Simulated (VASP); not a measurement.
# TiTc (Pm-3m) in VASP: further runs

Runs on TiTc. Level: PBEsol. Tasks: electric field gradients, single point.

All numbers are computed with VASP 6.6.1; they aren't measurements. Logs are shortened: lines on timing, memory, paths and dates and some standing lists are left out, and cuts for length are marked.

## (1) The cell of the first run

It takes space group Pm-3m (No. 221, cubic). The conventional cell has a = 3.047 Å, b = 3.047 Å, c = 3.047 Å, α = 90.00°, β = 90.00°, γ = 90.00°. Within 3.5 Å of Ti (site symmetry m-3m) lie 8 Tc at 2.64 Å and 6 Ti at 3.05 Å. Within 3.5 Å of Tc (site symmetry m-3m) lie 8 Ti at 2.64 Å and 6 Tc at 3.05 Å.

## (2) Electric field gradients, PBEsol (14.14 Å³/atom)

INCAR

```
PREC = Accurate ; ENCUT = 520
EDIFF = 1E-8 ; ISMEAR = -1
SIGMA = 0.08 ; LREAL = False
LASPH = True ; NELM = 60
ALGO = Normal ; ISIF = 2
LWAVE = False ; LCHARG = False
GGA = PS ; LEFG = True
NBANDS = 20
```

KPOINTS

```
Automatic mesh
0
Gamma
  12 12 12
```

POSCAR

```
TiTc
1.0
    3.0465127981      0.0000000000      0.0000000000
    0.0000000000      3.0465127981      0.0000000000
    0.0000000000      0.0000000000      3.0465127981
Ti Tc
1 1
Direct
    0.5000000000      0.5000000000      0.5000000000
    0.0000000000      0.0000000000      0.0000000000
```

Potentials or basis: VASP PAW PBE potentials, release 64 (Ti_sv, Tc_pv).

On the command line:

```
> cat potpaw_PBE.64/Ti_sv/POTCAR potpaw_PBE.64/Tc_pv/POTCAR > POTCAR
> mpirun -np 1 vasp_std > vasp.out
```

OUTCAR:

```text
PREC = Accurate
   ENCUT = 520
   EDIFF = 1E-8
   ISMEAR = -1
   LREAL = False
   LASPH = True
   NELM = 60
   ISIF = 2
   GGA = PS

 ion  position               nearest neighbor table
   1  0.500  0.500  0.500-   2 2.64   2 2.64   2 2.64   2 2.64   2 2.64   2 2.64   2 2.64   2 2.64

   2  0.000  0.000  0.000-   1 2.64   1 2.64   1 2.64   1 2.64   1 2.64   1 2.64   1 2.64   1 2.64

  LATTYP: Found a simple cubic cell.
 ALAT       =     3.0465127981

  Lattice vectors:

 A1 = (   3.0465127981,   0.0000000000,   0.0000000000)
 A2 = (   0.0000000000,   3.0465127981,   0.0000000000)
 A3 = (   0.0000000000,   0.0000000000,   3.0465127981)

Analysis of symmetry for initial positions (statically):
=====================================================================
 Subroutine PRICEL returns:
 Original cell was already a primitive cell.

 Routine SETGRP: Setting up the symmetry group for a
 simple cubic supercell.

 Subroutine GETGRP returns: Found 48 space group operations
 (whereof 48 operations were pure point group operations)
 out of a pool of 48 trial point group operations.

The static configuration has the point symmetry O_h .

Analysis of symmetry for dynamics (positions and initial velocities):
=====================================================================
 Subroutine PRICEL returns:
 Original cell was already a primitive cell.

 Routine SETGRP: Setting up the symmetry group for a
 simple cubic supercell.

 Subroutine GETGRP returns: Found 48 space group operations
 (whereof 48 operations were pure point group operations)
 out of a pool of 48 trial point group operations.

The dynamic configuration has the point symmetry O_h .

 Subroutine INISYM returns: Found 48 space group operations
 (whereof 48 operations are pure point group operations),
 and found     1 'primitive' translations

----------------------------------------------------------------------------------------

                                     Primitive cell

  volume of cell :      28.2754

  direct lattice vectors                    reciprocal lattice vectors
     3.046512798  0.000000000  0.000000000     0.328244149  0.000000000  0.000000000
     0.000000000  3.046512798  0.000000000     0.000000000  0.328244149  0.000000000
     0.000000000  0.000000000  3.046512798     0.000000000  0.000000000  0.328244149

  length of vectors
     3.046512798  3.046512798  3.046512798     0.328244149  0.328244149  0.328244149

  position of ions in fractional coordinates (direct lattice)
     0.500000000  0.500000000  0.500000000
     0.000000000  0.000000000  0.000000000

  ion indices of the primitive-cell ions
   primitive index   ion index
                 1           1
                 2           2

----------------------------------------------------------------------------------------

 KPOINTS: Automatic mesh

Automatic generation of k-mesh.
 Grid dimensions read from file:
 generate k-points for:   12   12   12

 Generating k-lattice:

  Cartesian coordinates                     Fractional coordinates (reciprocal lattice)
     0.027353679  0.000000000  0.000000000     0.083333333  0.000000000  0.000000000
     0.000000000  0.027353679  0.000000000     0.000000000  0.083333333  0.000000000
     0.000000000  0.000000000  0.027353679     0.000000000  0.000000000  0.083333333

  Length of vectors
     0.027353679  0.027353679  0.027353679

  Shift w.r.t. Gamma in fractional coordinates (k-lattice)
     0.000000000  0.000000000  0.000000000

 Subroutine IBZKPT returns following result:
 ===========================================

 Found     84 irreducible k-points:

 Following reciprocal coordinates:
            Coordinates               Weight
  0.000000  0.000000  0.000000      1.000000
  0.083333  0.000000  0.000000      6.000000
  0.166667  0.000000  0.000000      6.000000
  0.250000  0.000000  0.000000      6.000000
  0.333333  0.000000  0.000000      6.000000
  0.416667  0.000000  0.000000      6.000000
[... 16 lines left out ...]
  0.333333  0.333333  0.000000     12.000000
  0.416667  0.333333  0.000000     24.000000
 [... further k-points ...]
   k-points           NKPTS =     84   k-points in BZ     NKDIM =     84   number of bands    NBANDS=     20
   number of dos      NEDOS =    301   number of ions     NIONS =      2
   total plane-waves  NPLWV =  13824
   dimension x,y,z NGX =    24 NGY =   24 NGZ =   24
   dimension x,y,z NGXF=    48 NGYF=   48 NGZF=   48
   ions per type =               1   1
   NGX,Y,Z   is equivalent  to a cutoff of  13.10, 13.10, 13.10 a.u.
   NGXF,Y,Z  is equivalent  to a cutoff of  26.19, 26.19, 26.19 a.u.
 SYSTEM =  unknown system
   PREC   = accura    normal or accurate (medium, high low for compatibility)
   ISTART =      0    job   : 0-new  1-cont  2-samecut
   ICHARG =      2    charge: 1-file 2-atom 10-const
   ISPIN  =      1    spin polarized calculation?
   LNONCOLLINEAR =      F non collinear calculations
   LSORBIT =      F    spin-orbit coupling
   LASPH  =      T    aspherical Exc in radial PAW
   ENCUT  =  520.0 eV  38.22 Ry    6.18 a.u.   5.66  5.66  5.66*2*pi/ulx,y,z
   NELM   =     60;   NELMIN=  2; NELMDL= -5     # of ELM steps
   EDIFF  = 0.1E-07   stopping-criterion for ELM
   LREAL  =      F    real-space projection
   EDIFFG = 0.1E-06   stopping-criterion for IOM
   NSW    =      0    number of steps for IOM
   IBRION =     -1    ionic relax: 0-MD 1-quasi-New 2-CG
   NFREE  =      0    steps in history (QN), initial steepest desc. (CG)
   ISIF   =      2    stress and relaxation
   ISYM   =      2    0-nonsym 1-usesym 2-fastsym
   POTIM  = 0.5000    time-step for ionic-motion
   TEBEG  =    0.0;   TEEND  =   0.0 temperature during run
   PSTRESS=    0.0 pullay stress
   NELECT =      25.0000    total number of electrons
   NUPDOWN=      -1.0000    fix difference up-down
   EMIN   =  10.00;   EMAX   =-10.00  energy-range for DOS
   EFERMI =   0.00;   METHOD = LEGACY
   ISMEAR =    -1;   SIGMA  =   0.08  broadening in eV -4-tet -1-fermi 0-gaus
   EFERMI_NEDOS =   21; number of points for ismear=-14 and -15
   IALGO  =     38    algorithm
   IMIX   =      4    mixing-type and parameters
     AMIX     =   0.40;   BMIX     =  1.00
     AMIX_MAG =   1.60;   BMIX_MAG =  1.00
  volume/ion in A,a.u.               =      14.14        95.41
  Fermi-wavevector in a.u.,A,eV,Ry     =   1.571274  2.969277 33.591436  2.468901
  Thomas-Fermi vector in A             =   2.672882
   LORBIT       =      0    0 simple, 1 ext, 2 COOP (PROOUT), +10 PAW based schemes
   GGA     = PS    functional components
   LHFCALC =     F    Hartree Fock is set to
   AEXX    =    0.0000 exact exchange contribution
   IVDW    =     0    specifies the selected vdW correction
   LEPSILON=     F    determine dielectric tensor
   LRPA    =     F    only Hartree local field effects (RPA)
 non-spin polarized calculation
  energy-cutoff  :      520.00
  volume of cell :       28.28
 maximum number of plane-waves:       772
 NGX is ok and might be reduce to    24
   NGX = 11   NGY = 11   NGZ = 11

 number of electron      25.0000012 magnetization

 Free energy of the ion-electron system (eV)
  ---------------------------------------------------
  ext. energy  EPLUGINS =         0.00000000
  ---------------------------------------------------
  free energy    TOTEN  =       -20.58826966 eV

  energy without entropy =      -20.55537152  energy(sigma->0) =      -20.57182059

 E-fermi :  11.2411     XC(G=0): -13.3435

 val. band max:       11.2298124046   @ k =   0.4167   0.0000   0.0000
 cond. band min:      11.2708819806   @ k =   0.3333   0.1667   0.0000
 fundamental gap:      0.0410695761
 Fermi energy:        11.2411420045

 k-point     1 :       0.0000    0.0000    0.0000
  band No.  band energies     occupation
      1     -44.7003      2.00000
      2     -26.8062      2.00000
      3     -26.8062      2.00000
      4     -26.8062      2.00000
      5     -20.9200      2.00000
      6     -20.9200      2.00000
[... 12 lines left out ...]
     19      21.5295      0.00000
     20      21.5295      0.00000

 k-point     2 :       0.0833    0.0000    0.0000
  band No.  band energies     occupation
      1     -44.6989      2.00000
      2     -26.8207      2.00000
      3     -26.8031      2.00000
      4     -26.8031      2.00000
      5     -20.9408      2.00000
      6     -20.9217      2.00000
[... 12 lines left out ...]
     19      21.0467      0.00000
     20      22.0141      0.00000

 k-point     3 :       0.1667    0.0000    0.0000
  band No.  band energies     occupation
      1     -44.6953      2.00000
      2     -26.8600      2.00000
      3     -26.7948      2.00000
      4     -26.7948      2.00000
      5     -20.9973      2.00000
      6     -20.9263      2.00000
[... 12 lines left out ...]
     19      19.8781      0.00000
     20      23.2232      0.00000

 k-point     4 :       0.2500    0.0000    0.0000
  band No.  band energies     occupation
      1     -44.6903      2.00000
      2     -26.9134      2.00000
      3     -26.7833      2.00000
      4     -26.7833      2.00000
      5     -21.0737      2.00000
      6     -20.9327      2.00000
[... 12 lines left out ...]
     19      18.4745      0.00000
     20      24.8081      0.00000

 k-point     5 :       0.3333    0.0000    0.0000
  band No.  band energies     occupation
      1     -44.6854      2.00000
      2     -26.9662      2.00000
      3     -26.7718      2.00000
      4     -26.7718      2.00000
      5     -21.1493      2.00000
      6     -20.9391      2.00000
[... 12 lines left out ...]
     19      17.1572      0.00000
     20      26.5507      0.00000
[... 353 lines left out ...]
      6     -21.0245      2.00000
[... 12 lines left out ...]
     19      16.7291      0.00000
     20      23.9196      0.00000

 k-point    22 :       0.5000    0.2500    0.0000
  band No.  band energies     occupation
      1     -44.6660      2.00000
      2     -27.0381      2.00000
      3     -26.9117      2.00000
      4     -26.7481      2.00000
      5     -21.1602      2.00000
      6     -21.0238      2.00000
[... 12 lines left out ...]
     19      15.8399      0.00000
     20      24.5274      0.00000

 k-point    23 :       0.3333    0.3333    0.0000
  band No.  band energies     occupation
      1     -44.6655      2.00000
      2     -26.9954      2.00000
      3     -26.9655      2.00000
      4     -26.7494      2.00000
      5     -21.1089      2.00000
      6     -21.0570      2.00000
[... 12 lines left out ...]
     19      17.6594      0.00000
     20      22.6766      0.00000

 k-point    24 :       0.4167    0.3333    0.0000
  band No.  band energies     occupation
      1     -44.6606      2.00000
      2     -27.0316      2.00000
      3     -26.9827      2.00000
      4     -26.7440      2.00000
      5     -21.1212      2.00000
      6     -21.0634      2.00000
[... 12 lines left out ...]
     19      16.5621      0.00000
     20      23.0154      0.00000

 [... further k-points ...]

------------------------ aborting loop because EDIFF is reached ----------------------------------------

  FORCE on cell =-STRESS in cart. coord.  units (eV):
  Direction    XX          YY          ZZ          XY          YZ          ZX
  --------------------------------------------------------------------------------------
  -------------------------------------------------------------------------------------
  Total        0.8360825      0.8360825      0.8360825     -0.0000000     -0.0000000     -0.0000000
  in kB       47.3751594     47.3751594     47.3751594     -0.0000000     -0.0000000     -0.0000000
  external PRESSURE =      47.3751594 kB  Pullay stress =       0.0000000 kB

 VOLUME and BASIS-vectors are now :
 -----------------------------------------------------------------------------
  energy-cutoff  :      520.00
  volume of cell :       28.28
      direct lattice vectors                 reciprocal lattice vectors
     3.046512798  0.000000000  0.000000000     0.328244149  0.000000000  0.000000000
     0.000000000  3.046512798  0.000000000     0.000000000  0.328244149  0.000000000
     0.000000000  0.000000000  3.046512798     0.000000000  0.000000000  0.328244149

 POSITION                                       TOTAL-FORCE (eV/Angst)
 -----------------------------------------------------------------------------------
      1.52326      1.52326      1.52326         0.000000      0.000000      0.000000
      0.00000      0.00000      0.00000         0.000000      0.000000      0.000000
 -----------------------------------------------------------------------------------
    total drift:                                0.000000      0.000000     -0.000000

  FREE ENERGIE OF THE ION-ELECTRON SYSTEM (eV)
  ---------------------------------------------------
  free  energy   TOTEN  =       -20.5882696554 eV

  energy  without entropy=      -20.5553715214  energy(sigma->0) =      -20.57182059

 Electric field gradients (V/A^2)
---------------------------------------------------------------------
 ion       V_xx      V_yy      V_zz      V_xy      V_xz      V_yz
---------------------------------------------------------------------
   1       0.000     0.000    -0.000     0.000    -0.000     0.000
   2       0.000     0.000     0.000    -0.000    -0.000     0.000
---------------------------------------------------------------------

 Electric field gradients after diagonalization (V/A^2)
 (convention: |V_zz| > |V_xx| > |V_yy|)
----------------------------------------------------------------------
 ion       V_xx      V_yy      V_zz     asymmetry (V_yy - V_xx)/ V_zz
----------------------------------------------------------------------
   1      -0.000     0.000     0.000       0.890
   2       0.000     0.000     0.000      -0.496
----------------------------------------------------------------------

           NMR quadrupolar parameters

 Cq : quadrupolar parameter    Cq=e*Q*V_zz/h
 eta: asymmetry parameters     (V_yy - V_xx)/ V_zz
 Q  : nuclear electric quadrupole moment in mb (millibarn)
----------------------------------------------------------------------
 ion       Cq(MHz)       eta       Q (mb)
----------------------------------------------------------------------
   1       0.000       0.890       1.000
   2       0.000      -0.496       1.000
----------------------------------------------------------------------
```

It took 20 s on 1 thread of Intel Xeon Platinum 8559C (Emerald Rapids), shared host; peak memory 0.17 GiB.

Results:

| Property | Result |
| --- | --- |
| Free energy | -20.5883 eV |
| Pressure | 4.7 GPa |
| Band gap on the k mesh | zero (an odd number of electrons rules out a gap without spin polarisation) |
| Largest electric field gradient by atom | under 0.05 V/Å² on every atom |

Levels at points of the mesh, in eV from the Fermi level:
```csv
k point,band 10,band 11,band 12,band 13,band 14,band 15,band 16,band 17
"(0.00, 0.00, 0.00)",-4.34,-0.29,-0.29,-0.29,2.68,2.68,4.56,4.56
"(0.50, 0.00, 0.00)",-2.42,-0.48,-0.48,-0.33,1.02,1.45,1.45,2.72
"(0.50, 0.50, 0.00)",-2.17,-2.17,2.17,2.17,2.28,2.34,2.97,3.76
"(0.50, 0.50, 0.50)",-2.55,-0.62,-0.62,-0.62,2.39,2.39,3.85,3.85
```

Caveat: the cell stands under pressure; the PAW data sets were made with another functional, which shifts forces and pressure a little.

[end of part 1 of 4]

The gap in the log of VASP goes by the Fermi energy; the results here count the filled bands.